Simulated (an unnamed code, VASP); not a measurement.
# Cross-check of Al2O3 (glassy Al2O3) between VASP and the unnamed code

One calculation is typed for both programs; each brings its own data sets. How far apart do they land? The cell is taken from a series of runs on this material, whose earlier steps may have relaxed, scaled, displaced or heated it; both programs get it as it stands.

Method: plane waves, with VASP 6.6.1 beside it; PBE, in the unnamed code.

**1. Set-up**

The cell holds 200 atoms: 80 Al and 120 O. Cell: a = 13.046 Å, b = 13.046 Å, c = 13.046 Å, α = 90.0°, β = 90.0°, γ = 90.0°. As first built, before any earlier steps moved the atoms or strained the cell (in the runner's words): 200 atoms (80 Al, 120 O) placed at random at 3.05 g/cm^3, melted at 4500 K for 20 ps at fixed volume with the Morse and Coulomb pair potential with partial charges (Pedone, Malavasi, Menziani, Cormack and Segre, J. Phys. Chem. B 110, 11780 (2006)). Quenched from 4500 K to 300 K at 20 K/ps and fixed volume, held 5 ps. The density is a measured one.

**2. The unnamed code: single point, PBE**

The unnamed code runs on its PAW soft_1 files.

With cell and atoms fixed, the geometry can't cause a difference; cores, projectors, grids and the points listed under the comparison can.

The input, input.yaml:

```yaml
crystal:
  lattice:
    - [13.0461, 0.0, 0.0]
    - [0.0, 13.0461, 0.0]
    - [0.0, 0.0, 13.0461]
  atoms:
    - { symbol: Al, position: [0.10115, 0.67338, 0.50032] }
    - { symbol: Al, position: [0.39018, 0.05226, 0.30406] }
    - { symbol: Al, position: [0.76324, 0.15726, 0.74434] }
    - { symbol: Al, position: [0.45161, 0.57322, 0.71825] }
    - { symbol: Al, position: [0.91824, 0.6005, 0.43319] }
    - { symbol: Al, position: [0.09085, 0.24083, 0.38297] }
    - { symbol: Al, position: [0.38992, 0.89315, 0.50051] }
    - { symbol: Al, position: [0.94254, 0.85972, 0.73158] }
    - { symbol: Al, position: [0.23825, 0.13445, 0.96583] }
    - { symbol: Al, position: [0.22955, 0.45133, 0.40669] }
    - { symbol: Al, position: [0.63117, 0.78204, 0.1873] }
    - { symbol: Al, position: [0.53485, 0.76096, 0.54777] }
    - { symbol: Al, position: [0.26695, 0.43386, 0.65013] }
    - { symbol: Al, position: [0.94489, 0.19852, 0.98904] }
    - { symbol: Al, position: [0.45812, 0.89312, 0.12881] }
    - { symbol: Al, position: [0.87545, 0.10136, 0.17618] }
    - { symbol: Al, position: [0.67851, 0.54026, 0.77109] }
    - { symbol: Al, position: [0.50106, 0.61446, 0.10538] }
    - { symbol: Al, position: [0.80677, 0.37213, 0.87033] }
    - { symbol: Al, position: [0.34562, 0.29248, 0.23614] }
    - { symbol: Al, position: [0.82735, 0.49558, 0.24686] }
    - { symbol: Al, position: [0.49147, 0.69539, 0.32129] }
    - { symbol: Al, position: [0.85934, 0.71674, 0.22803] }
    - { symbol: Al, position: [0.48396, 0.18613, 0.58353] }
    - { symbol: Al, position: [0.09164, 0.62417, 0.72597] }
    - { symbol: Al, position: [0.85057, 0.57215, 0.03354] }
    - { symbol: Al, position: [0.74525, 0.75745, 0.64502] }
    - { symbol: Al, position: [0.15954, 0.88487, 0.44179] }
    - { symbol: Al, position: [0.84684, 0.53181, 0.66021] }
    - { symbol: Al, position: [0.24251, 0.66082, 0.32856] }
[... 164 atom lines left out ...]
    - { symbol: O, position: [0.45011, 0.29665, 0.13716] }
    - { symbol: O, position: [0.66038, 0.36471, 0.88374] }
    - { symbol: O, position: [0.63689, 0.5853, 0.89159] }
    - { symbol: O, position: [0.39735, 0.48435, 0.62053] }
    - { symbol: O, position: [0.84411, 0.2611, 0.7855] }
    - { symbol: O, position: [0.09097, 0.05102, 0.46216] }
kpoints:
  mp_grid: { grid: [1, 1, 1] }
hamiltonian:
  xc: pbe
  pseudopotentials: { kind: paw, paw: { folder: soft_1 } }
scf:
  occupations: { method: gaussian, width: 0.05 }
output:
  forces: true
  stress: true
  populations: intrinsic
  dos:
    method: { smearing: { sigma: 0.15 } }
    de: 0.1
    projected: { site_lists: { Al: [Al], O: [O] } }
  eigenvalues: true
```

Started as:

```console
$ dft run input.yaml --threads 8 --pin off --max-ram 15872MiB --backend cpu --events-out ev --progress --plain --runs-dir out
```

Numbers of over 12 decimals in the logs are rounded to 6 here.

The log of the run:

```text
Engine: dft, x86_64-unknown-linux-gnu
Pseudopotentials: kind: paw
Pseudopotential: Al, paw, valence charge 3, recommended cutoff 420 eV (normal), soft_1/Al.paw
Pseudopotential: O, paw, valence charge 6, recommended cutoff 420 eV (normal), soft_1/O.paw
Functional definition: PBE
  parameter kappa = 0.804
  parameter beta = 0.066725
  exchange = pbe_x(kappa = kappa, mu = beta*pi^2/3)
  correlation = pbe_c(beta = beta)
Crystal: 200 atoms, lattice volume = 2220.456 Å³
Basis set: ecut = 420 eV, 43507 PW (Γ), exchange–correlation on 180×180×180 points (8 copies of the dense FFT grid, shifted against one another)
Bands: 680, of which v1, the nominal top of the filled ones, is band 480 counted from 1 (479 counted from 0)
Symmetry: 1 space group operations
Space group: P1 (ITA 1), of the structure as read, at distance tolerance 1.3e-4 Å
k-points: 1
Non-local potential: Al, projectors of the file, l = 0: 2, l = 1: 2, l = 2: 1
Non-local potential: O, projectors of the file, l = 0: 2, l = 1: 2, l = 2: 1
PAW form: soft (Blöchl's): semilocal exchange-correlation on the pseudo side does not see the compensation charge
PAW one-centre angular grid: Al, 110 points (default); XC on 64 Gauss nodes
PAW one-centre angular grid: O, 110 points (default); XC on 64 Gauss nodes
Initial density: superposition of atomic densities (chi_scale 0.1, normalization cell, long waves kept (reshape's long-wave potential 0.14 eV rms))
Initial wavefunctions: pseudopotential atomic-orbital guess
Functional: x = pbe(κ = 0.804, μ = 0.219515), c = pbe(β = 0.066725)
SCF iter   1: F=—  HF=-111466.959224 eV  |F-HF|=—  |Δ(HF+E_count)|=         —  Δρ=1.28e-1  dr2=3.77e2  ethr=3.10e-3  ⟨swp⟩=6.0  Hψ=2920  notcnv=0  defer=47
preconditioner: auto → Resta (q_TF=auto, 2.372 Å⁻¹)  ε∞=3.1  [insulator: Δε(μ)=4.450 eV  Ē_g=16.777 eV  σ=0.050 eV  W_gap=1.00  n_scr=484 (ndim 8)  ℏωp=24.4 eV  f_vac=0.002  D(μ)=0.00/eV (n_scr^D=0)  ε∞_Penn≈3.1]
SCF iter   2: F=—  HF=-111375.403993 eV  |F-HF|=—  |Δ(HF+E_count)|=    9.16e1  Δρ=4.35e-2  dr2=4.89e1  ethr=3.10e-3  ⟨swp⟩=3.0  Hψ=1275  notcnv=0  defer=193
SCF iter   3: F=—  HF=-111364.484599 eV  |F-HF|=—  |Δ(HF+E_count)|=    1.09e1  Δρ=1.55e-2  dr2=4.53e0  ethr=3.10e-3  ⟨swp⟩=3.0  Hψ=1243  notcnv=0  defer=193
SCF iter   4: F=—  HF=-111364.484445 eV  |F-HF|=—  |Δ(HF+E_count)|=   1.54e-4  Δρ=1.64e-3  dr2=7.95e-2  ethr=4.72e-4  ⟨swp⟩=3.0  Hψ=1176  notcnv=0  defer=193
SCF iter   5: F=—  HF=-111364.572283 eV  |F-HF|=—  |Δ(HF+E_count)|=   8.78e-2  Δρ=7.50e-4  dr2=1.16e-2  ethr=8.28e-6  ⟨swp⟩=2.0  Hψ=881  notcnv=0  defer=193
SCF iter   6: F=—  HF=-111364.577947 eV  |F-HF|=—  |Δ(HF+E_count)|=   5.66e-3  Δρ=1.80e-4  dr2=9.29e-4  ethr=1.21e-6  ⟨swp⟩=2.0  Hψ=874  notcnv=0  defer=193
SCF iter   7: F=—  HF=-111364.578601 eV  |F-HF|=—  |Δ(HF+E_count)|=   6.54e-4  Δρ=5.76e-5  dr2=7.66e-5  ethr=9.68e-8  ⟨swp⟩=2.0  Hψ=873  notcnv=0  defer=193
SCF iter   8: F=—  HF=-111364.578950 eV  |F-HF|=—  |Δ(HF+E_count)|=   3.49e-4  Δρ=2.47e-5  dr2=1.21e-5  ethr=7.98e-9  ⟨swp⟩=2.0  Hψ=1160  notcnv=0  defer=193
SCF iter   9: F=—  HF=-111364.578951 eV  |F-HF|=—  |Δ(HF+E_count)|=   1.27e-6  Δρ=5.67e-6  dr2=1.10e-6  ethr=1.27e-9  ⟨swp⟩=2.0  Hψ=893  notcnv=0  defer=193
SCF iter  10: F=-111364.578952 eV  HF=-111364.578952 eV  |F-HF|=5.53e-8  |Δ(HF+E_count)|=   2.37e-7  Δρ=2.03e-6  dr2=9.79e-8  ethr=1.04e-11  ⟨swp⟩=16.0  Hψ=4459  notcnv=0
SCF 1 converged in 10 iterations: F = -111364.578952 eV  dr2 = 9.79e-8
  greatest PAW one-centre occupation: 0.863 electrons in one spin orbital (limit 2), on the O atom at site 148 (counted from 0), in its partial waves of l = 0
SCF converged after 10 iterations
Free energy (F): -111364.578952 eV
Harris-Foulkes:  -111364.578952 eV  (|F-HF|=5.53e-8)
Internal energy: -111364.578952 eV  (E = F + TS)
E sigma→0 (E₀):  -111364.578952 eV
Fermi energy:    7.826067 eV
--- Per-component energies (eV) ---
  E_band       = -1598.380435
  E_kinetic    = 22560.775211
  E_local      = -51250.311059  (includes V_loc(G=0)·N_el)
  E_nonlocal   = 7053.857561
  E_hartree    = 19543.141320
  E_xc         = -11744.844087
  E_vxc        = -13477.625825  (∫ρ·V_xc dr)
  E_paw        = -57155.989652  (= ΣΔE_a)
  E_vpaw       = -5571.464265  (= ΣTr[D̂ρ^β])
  E_aug_tail   = 0.094161  (compensation charges beyond the density's cutoff)
  E_ewald      = -40371.302405
  E_smearing   = -0.000000  (= −TS)
  E_closure    = -0.000000  (closes the sum)
  Σ components = -111364.578952   (vs F -111364.578952, Δ=0.00e0)
--- Forces (eV/Å), atoms counted from 1 ---
  atom   1  Al     0.36714237     0.00992478    -0.29170421
  atom   2  Al    -0.18206534    -0.19925850    -0.19995904
  atom   3  Al    -0.02640439    -0.01566378     0.01348924
  atom   4  Al    -0.09379787     0.08341712    -0.08979237
  atom   5  Al     0.07707008     0.04390746    -0.08870307
  atom   6  Al     0.11026959     0.07212969    -0.05577693
[...]
--- intrinsic populations: 200 sites ---
  site symbol       q [e]
     0     Al      1.6547
     1     Al      1.6664
     2     Al      1.6522
     3     Al      1.6480
     4     Al      1.6793
     5     Al      1.6332
     6     Al      1.6850
     7     Al      1.6473
     8     Al      1.6416
     9     Al      1.6798
    10     Al      1.6887
    11     Al      1.6526
    12     Al      1.6221
    13     Al      1.7018
    14     Al      1.6863
    15     Al      1.6792
    16     Al      1.6366
    17     Al      1.6393
    18     Al      1.6645
    19     Al      1.6413
    20     Al      1.6398
    21     Al      1.7373
    22     Al      1.6636
    23     Al      1.6932
[...]
192      O      6.8933
   193      O      6.8922
   194      O      6.8918
   195      O      6.8829
   196      O      6.8873
   197      O      6.8626
   198      O      6.8902
   199      O      6.8772
  spilling = 0.000000 (of n_electrons = 960.000000)
```

It took 27 s on 8 threads of Intel Xeon at 2.60GHz (Ice Lake), shared host; peak memory 3.8 GiB.

**3. VASP: single point, PBE**

The same cell, functional, mesh and smearing now go to VASP, with its own data sets.

Lines of VASP's logs that name or quote its potential files are left out.

The input, INCAR:

```
SYSTEM = Al2O3
PREC = Accurate
ENCUT = 600
EDIFF = 1E-06
NELM = 120
ISMEAR = 0
SIGMA = 0.05
LREAL = Auto
ALGO = Normal
GGA = PE
NBANDS = 620
LORBIT = 11
LWAVE = .FALSE.
LCHARG = .FALSE.
ISIF = 2
LASPH = .TRUE.
GGA_COMPAT = .FALSE.
EFERMI = MIDGAP
```

The input, POSCAR:

```
Al2O3
1.0
   13.0461000000      0.0000000000      0.0000000000
    0.0000000000     13.0461000000      0.0000000000
    0.0000000000      0.0000000000     13.0461000000
Al O
80 120
Direct
    0.1011500000      0.6733800000      0.5003200000
    0.3901800000      0.0522600000      0.3040600000
    0.7632400000      0.1572600000      0.7443400000
    0.4516100000      0.5732200000      0.7182500000
    0.9182400000      0.6005000000      0.4331900000
    0.0908500000      0.2408300000      0.3829700000
    0.3899200000      0.8931500000      0.5005100000
    0.9425400000      0.8597200000      0.7315800000
    0.2382500000      0.1344500000      0.9658300000
    0.2295500000      0.4513300000      0.4066900000
    0.6311700000      0.7820400000      0.1873000000
    0.5348500000      0.7609600000      0.5477700000
    0.2669500000      0.4338600000      0.6501300000
    0.9448900000      0.1985200000      0.9890400000
    0.4581200000      0.8931200000      0.1288100000
    0.8754500000      0.1013600000      0.1761800000
    0.6785100000      0.5402600000      0.7710900000
    0.5010600000      0.6144600000      0.1053800000
    0.8067700000      0.3721300000      0.8703300000
    0.3456200000      0.2924800000      0.2361400000
    0.8273500000      0.4955800000      0.2468600000
    0.4914700000      0.6953900000      0.3212900000
    0.8593400000      0.7167400000      0.2280300000
    0.4839600000      0.1861300000      0.5835300000
    0.0916400000      0.6241700000      0.7259700000
    0.8505700000      0.5721500000      0.0335400000
    0.7452500000      0.7574500000      0.6450200000
    0.1595400000      0.8848700000      0.4417900000
    0.8468400000      0.5318100000      0.6602100000
    0.2425100000      0.6608200000      0.3285600000
[... 164 atom lines left out ...]
    0.4501100000      0.2966500000      0.1371600000
    0.6603800000      0.3647100000      0.8837400000
    0.6368900000      0.5853000000      0.8915900000
    0.3973500000      0.4843500000      0.6205300000
    0.8441100000      0.2611000000      0.7855000000
    0.0909700000      0.0510200000      0.4621600000
```

The input, KPOINTS:

```
Automatic mesh
0
Gamma
1 1 1
0 0 0
```

PAW data sets: Al and O (PBE family, release 64).

Started as:

```console
$ export OMP_NUM_THREADS=3
$ mpirun -np 1 vasp_gam
```

The log of the run:

```text
[banner, memory and clock lines left out]
running    1 mpi-ranks, on    1 nodes
[...]
Offloading initialized ...    1 GPUs detected
[...]
LDA part: xc-table for (Slater+PW92), standard interpolation
 POSCAR, INCAR and KPOINTS ok, starting setup
[...]
entering main loop
       N       E                     dE             d eps       ncg     rms          rms(c)
DAV:   1     0.881623401763E+04    0.88162E+04   -0.60749E+05  1256   0.171E+03
DAV:   2    -0.872201688800E+03   -0.96884E+04   -0.93362E+04  1548   0.380E+02
DAV:   3    -0.166504330013E+04   -0.79284E+03   -0.78687E+03  1456   0.113E+02
DAV:   4    -0.168016348534E+04   -0.15120E+02   -0.15055E+02  1456   0.171E+01
[...]
DAV:  17    -0.146789312400E+04    0.61860E-05   -0.91173E-05  1424   0.160E-02    0.128E-02
DAV:  18    -0.146789312394E+04    0.61635E-07   -0.23043E-05  1464   0.806E-03    0.797E-03
DAV:  19    -0.146789312448E+04   -0.54381E-06   -0.91086E-06  1384   0.485E-03
   1 F= -.14678931E+04 E0= -.14678931E+04  d E =-.243363E-78
```

Hardware: 1 × NVIDIA H100 80GB HBM3 (shared with other runs) with 1 MPI rank × 3 threads of AMD EPYC 7R13 (Zen 3), shared host.

From OUTCAR (step 3):

```text
  FREE ENERGIE OF THE ION-ELECTRON SYSTEM (eV)
  ---------------------------------------------------
  free  energy   TOTEN  =     -1467.8931244799 eV

  energy  without entropy=    -1467.8931244799  energy(sigma->0) =    -1467.89312448
```

The run ends at a pressure of 0.39 GPa, with forces up to 2.5 eV/Å.

**4. Comparison**

Known differences besides the potentials themselves: the cutoff is 420 eV in the unnamed code and 600 eV in VASP (PREC = Accurate, projectors in real space). Total energies have different zeros and are not compared.

Both answers:

```csv
quantity,unnamed code,VASP,difference
pressure (GPa),0.69,0.39,+0.31
gap on the k mesh (eV),1.353,1.335,+0.018
```

Forces on 9 of the 200 atoms, those with the largest forces and the largest differences (eV/Å; atoms numbered as in POSCAR):

```csv
atom,"unnamed code x, y, z","VASP x, y, z"
Al11,"-0.843, -0.015, 0.100","-0.839, -0.041, 0.093"
Al12,"-0.235, -0.111, -0.332","-0.221, -0.131, -0.318"
Al18,"-0.507, 0.402, 0.848","-0.513, 0.397, 0.846"
Al22,"-2.086, -0.517, -0.899","-2.077, -0.507, -0.896"
Al30,"2.156, 0.256, -1.253","2.128, 0.253, -1.255"
Al54,"0.205, 0.038, 1.225","0.207, 0.033, 1.234"
Al69,"0.836, -0.713, -0.147","0.847, -0.705, -0.144"
O97,"-1.207, 0.636, -0.141","-1.208, 0.635, -0.135"
O169,"1.027, 0.539, -0.496","1.020, 0.540, -0.493"
```

The forces differ by 7.0 meV/Å r.m.s., which is 2.9 % of the r.m.s. force of 0.241 eV/Å (both taken over all components). A gap on the mesh is an upper bound, since the band edges may lie between its points.

**5. What came out**

```yaml
r_m_s_force_difference_single_point_pbe: 2.9 % of the r.m.s. force
```

**Reading.** The r.m.s. force difference is 2.9 % of the r.m.s. force (single point, PBE), at about the 3 % picked in this series as the mark of a large difference. How closely two codes agree says nothing of how well the functional describes the real material.

[Lines on the potential files, build, host, timing and source positions are cut from VASP's logs without a mark.]

[Logs are printed without paths, hosts, clocks, repeated set-up lines and the standing remarks that a program may print on its own settings, such as how far it seeks lower states.]

[Hosts, paths, dates, database ids (printed as entryN), source tags and the programs' standing remarks are cut or masked in the printed files.]

[VASP runs that did not converge can be left out without a line of their own.]
